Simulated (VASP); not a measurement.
# TaAl3 (I4/mmm) in VASP: a series of runs

Runs on TaAl3. Level: PBEsol. Tasks: single point.

Everything below comes from runs of VASP 6.6.1. Logs are shortened: lines on timing, memory, paths and dates and some standing lists are left out, and cuts for length are marked.

## Step 1: The cell of the first run

It takes space group I4/mmm (No. 139, tetragonal). Conventional cell: a = 3.833 Å, b = 3.833 Å, c = 8.920 Å, α = 90.00°, β = 90.00°, γ = 90.00°. Within 3.6 Å of Ta (site symmetry 4/mmm) lie 12 Al at 2.71 to 2.94 Å. Within 3.6 Å of Al (site symmetry -4m2) lie 8 Al at 2.71 to 2.94 Å and 4 Ta at 2.94 Å. Al (site symmetry 4/mmm) has 4 Ta at 2.71 Å and 8 Al at 2.94 Å within 3.6 Å.

## Step 2: Single point, PBEsol (Ga replaced by Al, lengths x 0.997, strained)

Input file INCAR:

```
SYSTEM = TaAl3
PREC     = Accurate       ! precision mode
ENCUT    = 520            ! plane-wave cutoff, eV
EDIFF    = 1E-6           ! SCF threshold, eV
ISMEAR   = 0              ! smearing method
SIGMA    = 0.1            ! smearing width, eV
LREAL    = .FALSE.        ! projectors in reciprocal space
LASPH    = .TRUE.         ! aspherical terms in the spheres
NELM     = 100            ! most SCF steps
ALGO     = Normal         ! electronic algorithm
ISIF     = 2              ! what is computed and relaxed
LWAVE    = .FALSE.        ! write WAVECAR
LCHARG   = .FALSE.        ! write CHGCAR
GGA      = PS             ! functional
NBANDS   = 18             ! bands
```

Input file KPOINTS:

```
Automatic mesh
0
G
  6 6 6
  0 0 0
```

Input file POSCAR:

```
TaAl3
1.0
   -1.9166712492      1.9166712492      4.4598728291
    1.9166712492     -1.9166712492      4.4598728291
    1.9166712492      1.9166712492     -4.4598728291
Ta Al
1 3
Direct
    0.0000000000      0.0000000000      0.0000000000
    0.7500000000      0.2500000000      0.5000000000
    0.2500000000      0.7500000000      0.5000000000
    0.5000000000      0.5000000000      0.0000000000
```

Potentials or basis: VASP PAW PBE potentials, release 64 (Ta_pv, Al).

On the command line:

```console
$ cat potpaw_PBE.64/Ta_pv/POTCAR potpaw_PBE.64/Al/POTCAR > POTCAR
$ mpirun -np 1 vasp_std > vasp.out
```

OUTCAR:

```text
SYSTEM = TaAl3
   PREC = Accurate
   ENCUT = 520
   EDIFF = 1E-6
   ISMEAR = 0
   LREAL = .FALSE.
   LASPH = .TRUE.
   NELM = 100
   ISIF = 2
   GGA = PS

 ion  position               nearest neighbor table
   1  0.000  0.000  0.000-   4 2.71   4 2.71   4 2.71   4 2.71   3 2.94   2 2.94   3 2.94   3 2.94
                             2 2.94   2 2.94   3 2.94   2 2.94
   2  0.750  0.250  0.500-   3 2.71   3 2.71   3 2.71   3 2.71   4 2.94   1 2.94   4 2.94   1 2.94
                             4 2.94   4 2.94   1 2.94   1 2.94
   3  0.250  0.750  0.500-   2 2.71   2 2.71   2 2.71   2 2.71   4 2.94   1 2.94   4 2.94   4 2.94
                             1 2.94   1 2.94   4 2.94   1 2.94
   4  0.500  0.500  0.000-   1 2.71   1 2.71   1 2.71   1 2.71   3 2.94   2 2.94   3 2.94   2 2.94
                             3 2.94   3 2.94   2 2.94   2 2.94

  LATTYP: Found a body centered tetragonal cell.
 ALAT       =     3.8333424984
 C/A-ratio  =     2.3268846084

  Lattice vectors:

 A1 = (  -1.9166712492,   1.9166712492,   4.4598728291)
 A2 = (   1.9166712492,  -1.9166712492,   4.4598728291)
 A3 = (   1.9166712492,   1.9166712492,  -4.4598728291)

Analysis of symmetry for initial positions (statically):
=====================================================================
 Subroutine PRICEL returns:
 Original cell was already a primitive cell.

 Routine SETGRP: Setting up the symmetry group for a
 body centered tetragonal supercell.

 Subroutine GETGRP returns: Found 16 space group operations
 (whereof 16 operations were pure point group operations)
 out of a pool of 16 trial point group operations.

The static configuration has the point symmetry D_4h.

Analysis of symmetry for dynamics (positions and initial velocities):
=====================================================================
 Subroutine PRICEL returns:
 Original cell was already a primitive cell.

 Routine SETGRP: Setting up the symmetry group for a
 body centered tetragonal supercell.

 Subroutine GETGRP returns: Found 16 space group operations
 (whereof 16 operations were pure point group operations)
 out of a pool of 16 trial point group operations.

The dynamic configuration has the point symmetry D_4h.

 Subroutine INISYM returns: Found 16 space group operations
 (whereof 16 operations are pure point group operations),
 and found     1 'primitive' translations

----------------------------------------------------------------------------------------

                                     Primitive cell

  volume of cell :      65.5357

  direct lattice vectors                    reciprocal lattice vectors
    -1.916671249  1.916671249  4.459872829     0.000000000  0.260868942  0.112110820
     1.916671249 -1.916671249  4.459872829     0.260868942  0.000000000  0.112110820
     1.916671249  1.916671249 -4.459872829     0.260868942  0.260868942  0.000000000

  length of vectors
     5.218977199  5.218977199  5.218977199     0.283939149  0.283939149  0.368924395

  position of ions in fractional coordinates (direct lattice)
     0.000000000  0.000000000  0.000000000
     0.750000000  0.250000000  0.500000000
     0.250000000  0.750000000  0.500000000
     0.500000000  0.500000000  0.000000000

  ion indices of the primitive-cell ions
   primitive index   ion index
                 1           1
                 2           2
                 3           3
                 4           4

----------------------------------------------------------------------------------------

 KPOINTS: Automatic mesh

Automatic generation of k-mesh.
 Grid dimensions read from file:
 generate k-points for:    6    6    6

 Generating k-lattice:

  Cartesian coordinates                     Fractional coordinates (reciprocal lattice)
     0.000000000  0.043478157  0.018685137     0.166666667  0.000000000 -0.000000000
     0.043478157  0.000000000  0.018685137     0.000000000  0.166666667 -0.000000000
     0.043478157  0.043478157  0.000000000     0.000000000  0.000000000  0.166666667

  Length of vectors
     0.047323192  0.047323192  0.061487399

  Shift w.r.t. Gamma in fractional coordinates (k-lattice)
     0.000000000  0.000000000  0.000000000

 Subroutine IBZKPT returns following result:
 ===========================================

 Found     30 irreducible k-points:

 Following reciprocal coordinates:
            Coordinates               Weight
  0.000000  0.000000  0.000000      1.000000
  0.166667 -0.000000  0.000000      8.000000
  0.333333 -0.000000  0.000000      8.000000
  0.500000  0.000000 -0.000000      4.000000
  0.166667  0.166667  0.000000      8.000000
  0.333333  0.166667  0.000000     16.000000
[... 16 lines left out ...]
 -0.333333 -0.333333  0.166667      8.000000
 -0.166667 -0.333333  0.166667      8.000000
 [... further k-points ...]
   k-points           NKPTS =     30   k-points in BZ     NKDIM =     30   number of bands    NBANDS=     18
   number of dos      NEDOS =    301   number of ions     NIONS =      4
   total plane-waves  NPLWV =  64000
   dimension x,y,z NGX =    40 NGY =   40 NGZ =   40
   dimension x,y,z NGXF=    80 NGYF=   80 NGZF=   80
   ions per type =               1   3
   NGX,Y,Z   is equivalent  to a cutoff of  12.74, 12.74, 12.74 a.u.
   NGXF,Y,Z  is equivalent  to a cutoff of  25.48, 25.48, 25.48 a.u.
 SYSTEM =  TaAl3
   PREC   = accura    normal or accurate (medium, high low for compatibility)
   ISTART =      0    job   : 0-new  1-cont  2-samecut
   ICHARG =      2    charge: 1-file 2-atom 10-const
   ISPIN  =      1    spin polarized calculation?
   LNONCOLLINEAR =      F non collinear calculations
   LSORBIT =      F    spin-orbit coupling
   LASPH  =      T    aspherical Exc in radial PAW
   ENCUT  =  520.0 eV  38.22 Ry    6.18 a.u.   9.70  9.70  9.70*2*pi/ulx,y,z
   NELM   =    100;   NELMIN=  2; NELMDL= -5     # of ELM steps
   EDIFF  = 0.1E-05   stopping-criterion for ELM
   LREAL  =      F    real-space projection
   EDIFFG = 0.1E-04   stopping-criterion for IOM
   NSW    =      0    number of steps for IOM
   IBRION =     -1    ionic relax: 0-MD 1-quasi-New 2-CG
   NFREE  =      0    steps in history (QN), initial steepest desc. (CG)
   ISIF   =      2    stress and relaxation
   ISYM   =      2    0-nonsym 1-usesym 2-fastsym
   POTIM  = 0.5000    time-step for ionic-motion
   TEBEG  =    0.0;   TEEND  =   0.0 temperature during run
   PSTRESS=    0.0 pullay stress
   NELECT =      20.0000    total number of electrons
   NUPDOWN=      -1.0000    fix difference up-down
   EMIN   =  10.00;   EMAX   =-10.00  energy-range for DOS
   EFERMI =   0.00;   METHOD = LEGACY
   ISMEAR =     0;   SIGMA  =   0.10  broadening in eV -4-tet -1-fermi 0-gaus
   EFERMI_NEDOS =   21; number of points for ismear=-14 and -15
   IALGO  =     38    algorithm
   IMIX   =      4    mixing-type and parameters
     AMIX     =   0.40;   BMIX     =  1.00
     AMIX_MAG =   1.60;   BMIX_MAG =  1.00
  volume/ion in A,a.u.               =      16.38       110.56
  Fermi-wavevector in a.u.,A,eV,Ry     =   1.102196  2.082849 16.528854  1.214837
  Thomas-Fermi vector in A             =   2.238635
   LORBIT       =      0    0 simple, 1 ext, 2 COOP (PROOUT), +10 PAW based schemes
   GGA     = PS    functional components
   LHFCALC =     F    Hartree Fock is set to
   AEXX    =    0.0000 exact exchange contribution
   IVDW    =     0    specifies the selected vdW correction
   LEPSILON=     F    determine dielectric tensor
   LRPA    =     F    only Hartree local field effects (RPA)
 non-spin polarized calculation
 Gauss-broadening in eV      SIGMA  =   0.10
  energy-cutoff  :      520.00
  volume of cell :       65.54
 maximum number of plane-waves:      1785
   NGX = 19   NGY = 19   NGZ = 19

 number of electron      20.0000000 magnetization

 Free energy of the ion-electron system (eV)
  ---------------------------------------------------
  ext. energy  EPLUGINS =         0.00000000
  ---------------------------------------------------
  free energy    TOTEN  =       -25.97125116 eV

  energy without entropy =      -25.96702880  energy(sigma->0) =      -25.96913998

 E-fermi :   7.6933     XC(G=0): -11.0405

 val. band max:        7.6847547263   @ k =  -0.3333   0.3333   0.3333
 cond. band min:       7.7047114530   @ k =  -0.3333   0.3333   0.0000
 fundamental gap:      0.0199567266
 Fermi energy:         7.6932749419

 k-point     1 :       0.0000    0.0000    0.0000
  band No.  band energies     occupation
      1     -26.7319      2.00000
      2     -26.7319      2.00000
      3     -26.5785      2.00000
      4      -3.0846      2.00000
      5       3.2980      2.00000
      6       4.3788      2.00000
[... 10 lines left out ...]
     17      12.1306      0.00000
     18      13.5955      0.00000

 k-point     2 :       0.1667   -0.0000    0.0000
  band No.  band energies     occupation
      1     -26.7440      2.00000
      2     -26.7311      2.00000
      3     -26.5777      2.00000
      4      -2.7126      2.00000
      5       2.9437      2.00000
      6       4.1662      2.00000
[... 10 lines left out ...]
     17      12.9662      0.00000
     18      14.3495      0.00000

 k-point     3 :       0.3333   -0.0000    0.0000
  band No.  band energies     occupation
      1     -26.7681      2.00000
      2     -26.7295      2.00000
      3     -26.5763      2.00000
      4      -1.6405      2.00000
      5       1.8697      2.00000
      6       3.0765      2.00000
[... 10 lines left out ...]
     17      13.2764      0.00000
     18      13.4040      0.00000

 k-point     4 :       0.5000    0.0000   -0.0000
  band No.  band energies     occupation
      1     -26.7801      2.00000
      2     -26.7286      2.00000
      3     -26.5756      2.00000
      4      -0.0674      2.00000
      5       0.0641      2.00000
      6       2.8302      2.00000
[... 10 lines left out ...]
     17      12.6740      0.00000
     18      14.1906      0.00000

 k-point     5 :       0.1667    0.1667    0.0000
  band No.  band energies     occupation
      1     -26.7436      2.00000
      2     -26.7424      2.00000
      3     -26.5772      2.00000
      4      -2.2374      2.00000
      5       2.3466      2.00000
      6       4.0104      2.00000
[... 10 lines left out ...]
     17      12.8551      0.00000
     18      14.2196      0.00000

 k-point     6 :       0.3333    0.1667    0.0000
  band No.  band energies     occupation
      1     -26.7667      2.00000
      2     -26.7410      2.00000
      3     -26.5756      2.00000
      4      -1.0984      2.00000
      5       1.7544      2.00000
      6       2.6788      2.00000
[... 307 lines left out ...]
 k-point    21 :      -0.3333    0.5000    0.1667
  band No.  band energies     occupation
      1     -26.7667      2.00000
      2     -26.7410      2.00000
      3     -26.5762      2.00000
      4      -0.3460      2.00000
      5       0.9155      2.00000
      6       1.8721      2.00000
[... 10 lines left out ...]
     17      13.8225      0.00000
     18      14.5389      0.00000

 k-point    22 :      -0.1667    0.5000    0.1667
  band No.  band energies     occupation
      1     -26.7681      2.00000
      2     -26.7295      2.00000
      3     -26.5771      2.00000
      4      -1.0229      2.00000
      5       1.1992      2.00000
      6       1.8490      2.00000
[... 10 lines left out ...]
     17      13.5101      0.00000
     18      14.9797      0.00000

 k-point    23 :      -0.3333   -0.3333    0.1667
  band No.  band energies     occupation
      1     -26.7436      2.00000
      2     -26.7426      2.00000
      3     -26.5785      2.00000
      4      -1.5864      2.00000
      5       0.8451      2.00000
      6       3.7122      2.00000
[... 10 lines left out ...]
     17      13.4584      0.00000
     18      13.9169      0.00000

 k-point    24 :      -0.1667   -0.3333    0.1667
  band No.  band energies     occupation
      1     -26.7441      2.00000
      2     -26.7312      2.00000
      3     -26.5790      2.00000
      4      -2.2612      2.00000
      5       1.3546      2.00000
      6       3.8415      2.00000
[... 10 lines left out ...]
     17      13.2957      0.00000
     18      14.5920      0.00000

 [... further k-points ...]
[... 5 lines left out ...]
  --------------------------------------------------------------------------------------
  -------------------------------------------------------------------------------------
  Total       -0.9898982     -0.9898982     -5.0911984      0.0000000      0.0000000     -0.0000000
  in kB      -24.2004476    -24.2004476   -124.4666158      0.0000000      0.0000000     -0.0000000
  external PRESSURE =     -57.6225037 kB  Pullay stress =       0.0000000 kB

 VOLUME and BASIS-vectors are now :
 -----------------------------------------------------------------------------
  energy-cutoff  :      520.00
  volume of cell :       65.54
      direct lattice vectors                 reciprocal lattice vectors
    -1.916671249  1.916671249  4.459872829     0.000000000  0.260868942  0.112110820
     1.916671249 -1.916671249  4.459872829     0.260868942  0.000000000  0.112110820
     1.916671249  1.916671249 -4.459872829     0.260868942  0.260868942  0.000000000

 POSITION                                       TOTAL-FORCE (eV/Angst)
 -----------------------------------------------------------------------------------
      0.00000      0.00000      0.00000         0.000000     -0.000000      0.000000
      0.00000      1.91667      2.22994        -0.000000      0.000000      0.000000
      1.91667      0.00000      2.22994         0.000000      0.000000     -0.000000
      0.00000      0.00000      4.45987         0.000000     -0.000000      0.000000
 -----------------------------------------------------------------------------------
    total drift:                               -0.000000     -0.000000      0.000000

  FREE ENERGIE OF THE ION-ELECTRON SYSTEM (eV)
  ---------------------------------------------------
  free  energy   TOTEN  =       -25.9712511624 eV

  energy  without entropy=      -25.9670288037  energy(sigma->0) =      -25.96913998
```

Run time: 40 s. Hardware: 1 thread of Intel Xeon Platinum 8259CL at 2.50GHz (Skylake/Cascade Lake), shared host; peak memory 0.25 GiB.

Results:

```yaml
Free_energy: -25.9713 eV
Pressure: -5.8 GPa
Band_gap_on_the_k_mesh: zero (bands 10 and 11 overlap by 0.39 eV)
```

Caveat: the cell differs from its parent crystal (Ga replaced by Al, lengths x 0.997, strained); the stress differs along the axes, from -12 to -2 GPa; the PAW data sets were made with another functional, which shifts forces and pressure a little; spin-orbit coupling is left out, which moves the levels of the heavy elements.

## Step 3: Single point, PBEsol (Ga replaced by Al, lengths x 0.997, strained)

Input file INCAR:

```
SYSTEM = TaAl3
ALGO     = Normal         ! electronic algorithm
EDIFF    = 1E-6           ! SCF threshold, eV
ENCUT    = 520            ! plane-wave cutoff, eV
GGA      = PS             ! functional
ISIF     = 2              ! what is computed and relaxed
ISMEAR   = 0              ! smearing method
LASPH    = .True.         ! aspherical terms in the spheres
LCHARG   = .True.         ! write CHGCAR
LELF     = .True.         ! ELF
LREAL    = .False.        ! projectors in reciprocal space
LVHAR    = .True.       
LWAVE    = .False.        ! write WAVECAR
NBANDS   = 18             ! bands
NELM     = 100            ! most SCF steps
PREC     = Accurate       ! precision mode
SIGMA    = 0.1            ! smearing width, eV
```

Input file KPOINTS:

```
k-points
0
Gamma
  16 16 16
  0 0 0
```

POSCAR is that of step 2.

Potentials or basis: VASP PAW PBE potentials, release 64 (Ta_pv, Al).

On the command line:

```console
$ cat potpaw_PBE.64/Ta_pv/POTCAR potpaw_PBE.64/Al/POTCAR > POTCAR
$ mpirun -np 1 vasp_std > vasp.out
```

It took 8.1 min on 1 thread of Intel Xeon Platinum 8259CL at 2.50GHz (Skylake/Cascade Lake), shared host; peak memory 0.53 GiB.

Results (log left out):

```
Free energy            : -25.9743 eV
Pressure               : -5.8 GPa
Band gap on the k mesh : zero (bands 10 and 11 overlap by 0.64 eV)
```

Stress tensor (GPa, compression positive):
```
 -2.50   0.00   0.00
  0.00  -2.50   0.00
  0.00   0.00 -12.39
```

Levels at points of the mesh, in eV from the Fermi level:
```csv
k point,band 6,band 7,band 8,band 9,band 10,band 11,band 12,band 13,band 14,band 15
"(0.00, 0.00, 0.00)",-3.28,-2.74,-2.04,-2.04,0.19,1.42,1.42,1.71,1.90,3.72
"(0.50, 0.00, 0.00)",-4.83,-3.53,-2.12,-1.49,-0.24,1.62,1.72,2.70,2.89,3.37
"(0.50, 0.50, 0.00)",-5.23,-4.14,-3.51,-2.97,-2.22,1.08,2.03,2.10,2.24,2.70
"(0.50, 0.50, 0.50)",-3.21,-1.35,-1.18,-1.18,-0.03,-0.03,0.33,2.57,4.78,5.08
```

Caveat: the cell differs from its parent crystal (Ga replaced by Al, lengths x 0.997, strained); the stress differs along the axes, from -12 to -3 GPa; the PAW data sets were made with another functional, which shifts forces and pressure a little; spin-orbit coupling is left out, which moves the levels of the heavy elements.
